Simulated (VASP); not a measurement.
Runs of VASP 6.6.1 on NaLiZnS2. It takes space group P3m1 (No. 156, trigonal). The conventional cell has a = 3.982 Å, b = 3.982 Å, c = 6.824 Å, α = 90.00°, β = 90.00°, γ = 120.00°. Li (site symmetry 3m) is surrounded by 4 S at 2.37 to 2.57 Å. Zn (site symmetry 3m) is surrounded by 4 S at 2.32 to 2.45 Å. S (site symmetry 3m) has 3 Zn at 2.45 Å and 1 Li at 2.57 Å as nearest neighbours. S (site symmetry 3m) has 1 Zn at 2.32 Å and 3 Li at 2.37 Å as nearest neighbours. The cell comes from a database or a generator and needn't be the stable form of this composition.

```csv
cell,gap on the mesh (eV),largest force (eV/Å)
"all Na atoms moved -0.150 Å, as atom 1 along Cartesian [0 0 1]",1.48,(c)
"all Na atoms moved -0.100 Å, as atom 1 along Cartesian [0 0 1]",1.55,(a)
"all Na atoms moved +0.150 Å, as atom 1 along Cartesian [0 0 1]",1.89,(b)
"all Na atoms moved +0.050 Å, as atom 1 along Cartesian [0 0 1]",1.76,0.14
```

Alike in all rows: task single point; level PBEsol; potentials or basis VASP PAW PBE potentials, release 64 (Na_pv, Li_sv, Zn, S); no spin polarisation; k mesh 9 × 9 × 4; cutoff (eV) 520; smearing gaussian 0.05 eV.

Task: Fill in the values left out.

Result: (a) 0.24; (b) 0.36; (c) 0.35.

Caveats: the PAW data sets were made with another functional, which shifts forces and pressure a little; an odd mesh through Γ misses points on the zone boundary, where band edges often lie.

Timing: 4 timed runs behind this (PBEsol single point; inputs of 5 atoms) took 58 s to 2.1 min of wall time each, on one MPI rank of AMD EPYC 9R45 (Zen 5). Launch command: `mpirun -np 1 vasp_std > vasp.out`. The hosts were shared, so the times are rough.
